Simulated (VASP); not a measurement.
# ScF3 (Pm-3m) in VASP: band structure with PBEsol

Aim: the band structure of ScF3 with PBEsol.

Program: VASP 6.6.1. These are calculated values, not measurements. Logs are shortened: lines on timing, memory, paths and dates and some standing lists are left out, and cuts for length are marked.

## Step 1: The crystal as given

The structure is cubic, space group Pm-3m (No. 221). Conventional cell: a = 4.026 Å, b = 4.026 Å, c = 4.026 Å, α = 90.00°, β = 90.00°, γ = 90.00°. Sc (site symmetry m-3m) has 6 F at 2.01 Å as nearest neighbours. Around F (site symmetry 4/mmm) lie 2 Sc at 2.01 Å.

## Step 2: Band structure, PBEsol

Input file INCAR:

```
  PREC = Accurate
  ENCUT = 520
  EDIFF = 1E-7
  ISMEAR = 0
  SIGMA = 0.03
  LREAL = F
  LASPH = T
  NELM = 80
  ALGO = Fast
  ISIF = 2
  LWAVE = F
  LCHARG = F
  LMAXMIX = 4
  GGA = PS
  NBANDS = 24
  ICORELEVEL = 1
```

Input file KPOINTS:

```
regular mesh
0
Gamma
  8 8 8
```

Input file POSCAR:

```
ScF3                                    
1.0
    4.0257088511      0.0000000000      0.0000000000
    0.0000000000      4.0257088511      0.0000000000
    0.0000000000      0.0000000000      4.0257088511
  Sc              F             
     1     3
Direct
     0.0000000000000000    0.0000000000000000    0.0000000000000000
     0.5000000000000000    0.0000000000000000    0.0000000000000000
     0.0000000000000000    0.5000000000000000    0.0000000000000000
     0.0000000000000000    0.0000000000000000    0.5000000000000000
```

Input file KPOINTS_OPT:

```
explicit points
124
Reciprocal
 0.0000000000  0.0000000000  0.0000000000 1
 0.0000000000  0.0263157895  0.0000000000 1
 0.0000000000  0.0526315789  0.0000000000 1
 0.0000000000  0.0789473684  0.0000000000 1
 0.0000000000  0.1052631579  0.0000000000 1
 0.0000000000  0.1315789474  0.0000000000 1
[... 116 lines left out ...]
 0.5000000000  0.5000000000  0.5000000000 1
 0.0000000000  0.5000000000  0.0000000000 1
```

Potentials or basis: VASP PAW PBE potentials, release 64 (Sc_sv, F).

Run with:

```sh
$ cat potpaw_PBE.64/Sc_sv/POTCAR potpaw_PBE.64/F/POTCAR > POTCAR
$ mpirun -np 1 vasp_std > vasp.out
```

OUTCAR:

```text
PREC = Accurate
   ENCUT = 520
   EDIFF = 1E-7
   ISMEAR = 0
   LREAL = F
   LASPH = T
   NELM = 80
   ISIF = 2
   GGA = PS

 ion  position               nearest neighbor table
   1  0.000  0.000  0.000-   2 2.01   3 2.01   4 2.01   4 2.01   3 2.01   2 2.01
   2  0.500  0.000  0.000-   1 2.01   1 2.01
   3  0.000  0.500  0.000-   1 2.01   1 2.01
   4  0.000  0.000  0.500-   1 2.01   1 2.01

  LATTYP: Found a simple cubic cell.
 ALAT       =     4.0257088511

  Lattice vectors:

 A1 = (   4.0257088511,   0.0000000000,   0.0000000000)
 A2 = (   0.0000000000,   4.0257088511,   0.0000000000)
 A3 = (   0.0000000000,   0.0000000000,   4.0257088511)

Analysis of symmetry for initial positions (statically):
=====================================================================
 Subroutine PRICEL returns:
 Original cell was already a primitive cell.

 Routine SETGRP: Setting up the symmetry group for a
 simple cubic supercell.

 Subroutine GETGRP returns: Found 48 space group operations
 (whereof 48 operations were pure point group operations)
 out of a pool of 48 trial point group operations.

The static configuration has the point symmetry O_h .

Analysis of symmetry for dynamics (positions and initial velocities):
=====================================================================
 Subroutine PRICEL returns:
 Original cell was already a primitive cell.

 Routine SETGRP: Setting up the symmetry group for a
 simple cubic supercell.

 Subroutine GETGRP returns: Found 48 space group operations
 (whereof 48 operations were pure point group operations)
 out of a pool of 48 trial point group operations.

The dynamic configuration has the point symmetry O_h .

 Subroutine INISYM returns: Found 48 space group operations
 (whereof 48 operations are pure point group operations),
 and found     1 'primitive' translations

----------------------------------------------------------------------------------------

                                     Primitive cell

  volume of cell :      65.2420

  direct lattice vectors                    reciprocal lattice vectors
     4.025708851  0.000000000  0.000000000     0.248403458  0.000000000  0.000000000
     0.000000000  4.025708851  0.000000000     0.000000000  0.248403458  0.000000000
     0.000000000  0.000000000  4.025708851     0.000000000  0.000000000  0.248403458

  length of vectors
     4.025708851  4.025708851  4.025708851     0.248403458  0.248403458  0.248403458

  position of ions in fractional coordinates (direct lattice)
     0.000000000  0.000000000  0.000000000
     0.500000000  0.000000000  0.000000000
     0.000000000  0.500000000  0.000000000
     0.000000000  0.000000000  0.500000000

  ion indices of the primitive-cell ions
   primitive index   ion index
                 1           1
                 2           2
                 3           3
                 4           4

----------------------------------------------------------------------------------------

 KPOINTS: regular mesh

Automatic generation of k-mesh.
 Grid dimensions read from file:
 generate k-points for:    8    8    8

 Generating k-lattice:

  Cartesian coordinates                     Fractional coordinates (reciprocal lattice)
     0.031050432  0.000000000  0.000000000     0.125000000  0.000000000  0.000000000
     0.000000000  0.031050432  0.000000000     0.000000000  0.125000000  0.000000000
     0.000000000  0.000000000  0.031050432     0.000000000  0.000000000  0.125000000

  Length of vectors
     0.031050432  0.031050432  0.031050432

  Shift w.r.t. Gamma in fractional coordinates (k-lattice)
     0.000000000  0.000000000  0.000000000

 Subroutine IBZKPT returns following result:
 ===========================================

 Found     35 irreducible k-points:

 Following reciprocal coordinates:
            Coordinates               Weight
  0.000000  0.000000  0.000000      1.000000
  0.125000  0.000000  0.000000      6.000000
  0.250000  0.000000  0.000000      6.000000
  0.375000  0.000000  0.000000      6.000000
  0.500000  0.000000  0.000000      3.000000
  0.125000  0.125000  0.000000     12.000000
[... 16 lines left out ...]
  0.375000  0.375000  0.125000     24.000000
  0.500000  0.375000  0.125000     24.000000
 [... further k-points ...]
   k-points           NKPTS =     35   k-points in BZ     NKDIM =     35   number of bands    NBANDS=     24
   number of dos      NEDOS =    301   number of ions     NIONS =      4
   total plane-waves  NPLWV =  27000
   dimension x,y,z NGX =    30 NGY =   30 NGZ =   30
   dimension x,y,z NGXF=    60 NGYF=   60 NGZF=   60
   ions per type =               1   3
   NGX,Y,Z   is equivalent  to a cutoff of  12.39, 12.39, 12.39 a.u.
   NGXF,Y,Z  is equivalent  to a cutoff of  24.78, 24.78, 24.78 a.u.
 SYSTEM =  unknown system
   PREC   = accura    normal or accurate (medium, high low for compatibility)
   ISTART =      0    job   : 0-new  1-cont  2-samecut
   ICHARG =      2    charge: 1-file 2-atom 10-const
   ISPIN  =      1    spin polarized calculation?
   LNONCOLLINEAR =      F non collinear calculations
   LSORBIT =      F    spin-orbit coupling
   LASPH  =      T    aspherical Exc in radial PAW
   ENCUT  =  520.0 eV  38.22 Ry    6.18 a.u.   7.49  7.49  7.49*2*pi/ulx,y,z
   NELM   =     80;   NELMIN=  2; NELMDL= -5     # of ELM steps
   EDIFF  = 0.1E-06   stopping-criterion for ELM
   LREAL  =      F    real-space projection
   EDIFFG = 0.1E-05   stopping-criterion for IOM
   NSW    =      0    number of steps for IOM
   IBRION =     -1    ionic relax: 0-MD 1-quasi-New 2-CG
   NFREE  =      0    steps in history (QN), initial steepest desc. (CG)
   ISIF   =      2    stress and relaxation
   ISYM   =      2    0-nonsym 1-usesym 2-fastsym
   POTIM  = 0.5000    time-step for ionic-motion
   TEBEG  =    0.0;   TEEND  =   0.0 temperature during run
   PSTRESS=    0.0 pullay stress
   NELECT =      32.0000    total number of electrons
   NUPDOWN=      -1.0000    fix difference up-down
   EMIN   =  10.00;   EMAX   =-10.00  energy-range for DOS
   EFERMI =   0.00;   METHOD = LEGACY
   ISMEAR =     0;   SIGMA  =   0.03  broadening in eV -4-tet -1-fermi 0-gaus
   EFERMI_NEDOS =   21; number of points for ismear=-14 and -15
   IALGO  =     68    algorithm
   IMIX   =      4    mixing-type and parameters
     AMIX     =   0.40;   BMIX     =  1.00
     AMIX_MAG =   1.60;   BMIX_MAG =  1.00
  volume/ion in A,a.u.               =      16.31       110.07
  Fermi-wavevector in a.u.,A,eV,Ry     =   1.291068  2.439765 22.678962  1.666857
  Thomas-Fermi vector in A             =   2.422861
   LORBIT       =      0    0 simple, 1 ext, 2 COOP (PROOUT), +10 PAW based schemes
   GGA     = PS    functional components
   LHFCALC =     F    Hartree Fock is set to
   AEXX    =    0.0000 exact exchange contribution
   IVDW    =     0    specifies the selected vdW correction
   LEPSILON=     F    determine dielectric tensor
   LRPA    =     F    only Hartree local field effects (RPA)
 non-spin polarized calculation
 RMM-DIIS sequential band-by-band and
 Gauss-broadening in eV      SIGMA  =   0.03
  energy-cutoff  :      520.00
  volume of cell :       65.24
 maximum number of plane-waves:      1791
 NGX is ok and might be reduce to    30
   NGX = 15   NGY = 15   NGZ = 15

 number of electron      31.9999961 magnetization

 Free energy of the ion-electron system (eV)
  ---------------------------------------------------
  ext. energy  EPLUGINS =         0.00000000
  ---------------------------------------------------
  free energy    TOTEN  =       -28.30525410 eV

  energy without entropy =      -28.30525410  energy(sigma->0) =      -28.30525410

 the core state eigenenergies are
   1-  1s  -4391.4064  2s   -469.2305  2p   -383.1031
   2-  1s   -655.1745
   3-  1s   -655.1745
   4-  1s   -655.1745

 E-fermi :  -3.3930     XC(G=0):  -8.2725

 val. band max:       -3.6178886743   @ k =   0.5000   0.5000   0.5000
 cond. band min:       2.5997579814   @ k =   0.0000   0.0000   0.0000
 fundamental gap:      6.2176466556
 Fermi energy:        -3.3929908770

 k-point     1 :       0.0000    0.0000    0.0000
  band No.  band energies     occupation
      1     -49.3938      2.00000
      2     -28.1612      2.00000
      3     -28.1612      2.00000
      4     -28.1612      2.00000
      5     -23.5500      2.00000
      6     -23.2804      2.00000
[... 16 lines left out ...]
     23      12.5381      0.00000
     24      12.5409      0.00000

 k-point     2 :       0.1250    0.0000    0.0000
  band No.  band energies     occupation
      1     -49.3931      2.00000
      2     -28.2294      2.00000
      3     -28.1605      2.00000
      4     -28.1605      2.00000
      5     -23.5097      2.00000
      6     -23.2798      2.00000
[... 16 lines left out ...]
     23      11.4509      0.00000
     24      12.7063      0.00000

 k-point     3 :       0.2500    0.0000    0.0000
  band No.  band energies     occupation
      1     -49.3914      2.00000
      2     -28.3830      2.00000
      3     -28.1590      2.00000
      4     -28.1590      2.00000
      5     -23.4719      2.00000
      6     -23.2775      2.00000
[... 16 lines left out ...]
     23      10.0319      0.00000
     24      13.0951      0.00000

 k-point     4 :       0.3750    0.0000    0.0000
  band No.  band energies     occupation
      1     -49.3897      2.00000
      2     -28.5235      2.00000
      3     -28.1575      2.00000
      4     -28.1575      2.00000
      5     -23.4576      2.00000
      6     -23.2757      2.00000
[... 16 lines left out ...]
     23       8.7657      0.00000
     24      13.5565      0.00000

 k-point     5 :       0.5000    0.0000    0.0000
  band No.  band energies     occupation
      1     -49.3891      2.00000
      2     -28.5785      2.00000
      3     -28.1569      2.00000
      4     -28.1569      2.00000
      5     -23.4533      2.00000
      6     -23.2753      2.00000
[... 16 lines left out ...]
     23       8.0305      0.00000
     24      13.7724      0.00000

 k-point     6 :       0.1250    0.1250    0.0000
  band No.  band energies     occupation
      1     -49.3924      2.00000
      2     -28.2295      2.00000
      3     -28.2280      2.00000
      4     -28.1599      2.00000
      5     -23.4620      2.00000
      6     -23.2218      2.00000
[... 16 lines left out ...]
     23      11.4368      0.00000
     24      11.7582      0.00000
[... 379 lines left out ...]
 k-point    21 :       0.3750    0.2500    0.1250
  band No.  band energies     occupation
      1     -49.3867      2.00000
      2     -28.5203      2.00000
      3     -28.3783      2.00000
      4     -28.2235      2.00000
      5     -23.2456      2.00000
      6     -22.9172      2.00000
[... 16 lines left out ...]
     23       9.3333      0.00000
     24      11.1627      0.00000

 k-point    22 :       0.5000    0.2500    0.1250
  band No.  band energies     occupation
      1     -49.3860      2.00000
      2     -28.5751      2.00000
      3     -28.3775      2.00000
      4     -28.2228      2.00000
      5     -23.2424      2.00000
      6     -22.9150      2.00000
[... 16 lines left out ...]
     23       8.5690      0.00000
     24      11.5008      0.00000

 k-point    23 :       0.3750    0.3750    0.1250
  band No.  band energies     occupation
      1     -49.3851      2.00000
      2     -28.5190      2.00000
      3     -28.5178      2.00000
      4     -28.2219      2.00000
      5     -23.2339      2.00000
      6     -22.6357      2.00000
[... 16 lines left out ...]
     23       9.7008      0.00000
     24      10.0131      0.00000

 k-point    24 :       0.5000    0.3750    0.1250
  band No.  band energies     occupation
      1     -49.3844      2.00000
      2     -28.5733      2.00000
      3     -28.5177      2.00000
      4     -28.2213      2.00000
      5     -23.2313      2.00000
      6     -22.6231      2.00000
[... 16 lines left out ...]
     23       9.0616      0.00000
     24      10.2054      0.00000

 [... further k-points ...]

------------------------ aborting loop because EDIFF is reached ----------------------------------------

  FORCE on cell =-STRESS in cart. coord.  units (eV):
  Direction    XX          YY          ZZ          XY          YZ          ZX
  --------------------------------------------------------------------------------------
  -------------------------------------------------------------------------------------
  Total        0.0219937      0.0219937      0.0219937     -0.0000000      0.0000000     -0.0000000
  in kB        0.5401092      0.5401092      0.5401092     -0.0000000      0.0000000     -0.0000000
  external PRESSURE =       0.5401092 kB  Pullay stress =       0.0000000 kB

 VOLUME and BASIS-vectors are now :
 -----------------------------------------------------------------------------
  energy-cutoff  :      520.00
  volume of cell :       65.24
      direct lattice vectors                 reciprocal lattice vectors
     4.025708851  0.000000000  0.000000000     0.248403458  0.000000000  0.000000000
     0.000000000  4.025708851  0.000000000     0.000000000  0.248403458  0.000000000
     0.000000000  0.000000000  4.025708851     0.000000000  0.000000000  0.248403458

 POSITION                                       TOTAL-FORCE (eV/Angst)
 -----------------------------------------------------------------------------------
      0.00000      0.00000      0.00000         0.000000      0.000000      0.000000
      2.01285      0.00000      0.00000         0.000000      0.000000      0.000000
      0.00000      2.01285      0.00000         0.000000      0.000000      0.000000
      0.00000      0.00000      2.01285         0.000000      0.000000      0.000000
 -----------------------------------------------------------------------------------
    total drift:                                0.000000      0.000000      0.000000

  FREE ENERGIE OF THE ION-ELECTRON SYSTEM (eV)
  ---------------------------------------------------
  free  energy   TOTEN  =       -28.3052541030 eV

  energy  without entropy=      -28.3052541030  energy(sigma->0) =      -28.30525410
```

Run time: 2.6 min. Hardware: 1 thread of Intel Xeon Platinum 8488C (Sapphire Rapids), shared host; peak memory 0.21 GiB.

What came out:

```
Free energy             : -28.3053 eV
Pressure                : 0.1 GPa
Band gap on the k mesh  : 6.22 eV, indirect (least direct gap 6.74 eV)
Band gap along the path : 6.22 eV, indirect (least direct gap 6.74 eV)
```

Levels at the corners of the path, in eV from the valence-band top:
```tsv
point	band 13	band 14	band 15	band 16	band 17	band 18	band 19	band 20
Γ	-0.57	-0.52	-0.52	-0.52	6.22	6.22	6.22	7.87
X	-1.14	-0.69	-0.53	-0.53	6.26	7.10	7.10	7.89
X	-1.14	-0.69	-0.53	-0.53	6.26	7.10	7.10	7.89
M	-1.11	-0.93	-0.93	0.00	7.14	7.14	7.77	8.55
M	-1.11	-0.93	-0.93	0.00	7.14	7.14	7.77	8.55
Γ	-0.57	-0.52	-0.52	-0.52	6.22	6.22	6.22	7.87
Γ	-0.57	-0.52	-0.52	-0.52	6.22	6.22	6.22	7.87
R	-2.23	0.00	0.00	0.00	7.81	7.81	7.81	10.67
R	-2.23	0.00	0.00	0.00	7.81	7.81	7.81	10.67
X	-1.14	-0.69	-0.53	-0.53	6.26	7.10	7.10	7.89
M	-1.11	-0.93	-0.93	0.00	7.14	7.14	7.77	8.55
R	-2.23	0.00	0.00	0.00	7.81	7.81	7.81	10.67
```

Core levels (eV, on the scale of the bands):
```tsv
atom	levels
1 Sc	1s -4391.4, 2s -469.2, 2p -383.1
2 F	1s -655.2
3 F	1s -655.2
4 F	1s -655.2
```

Caveat: the PAW data sets were made with another functional, which shifts forces and pressure a little. Expect the measured gap to be larger: semilocal functionals such as PBEsol lack the derivative discontinuity.
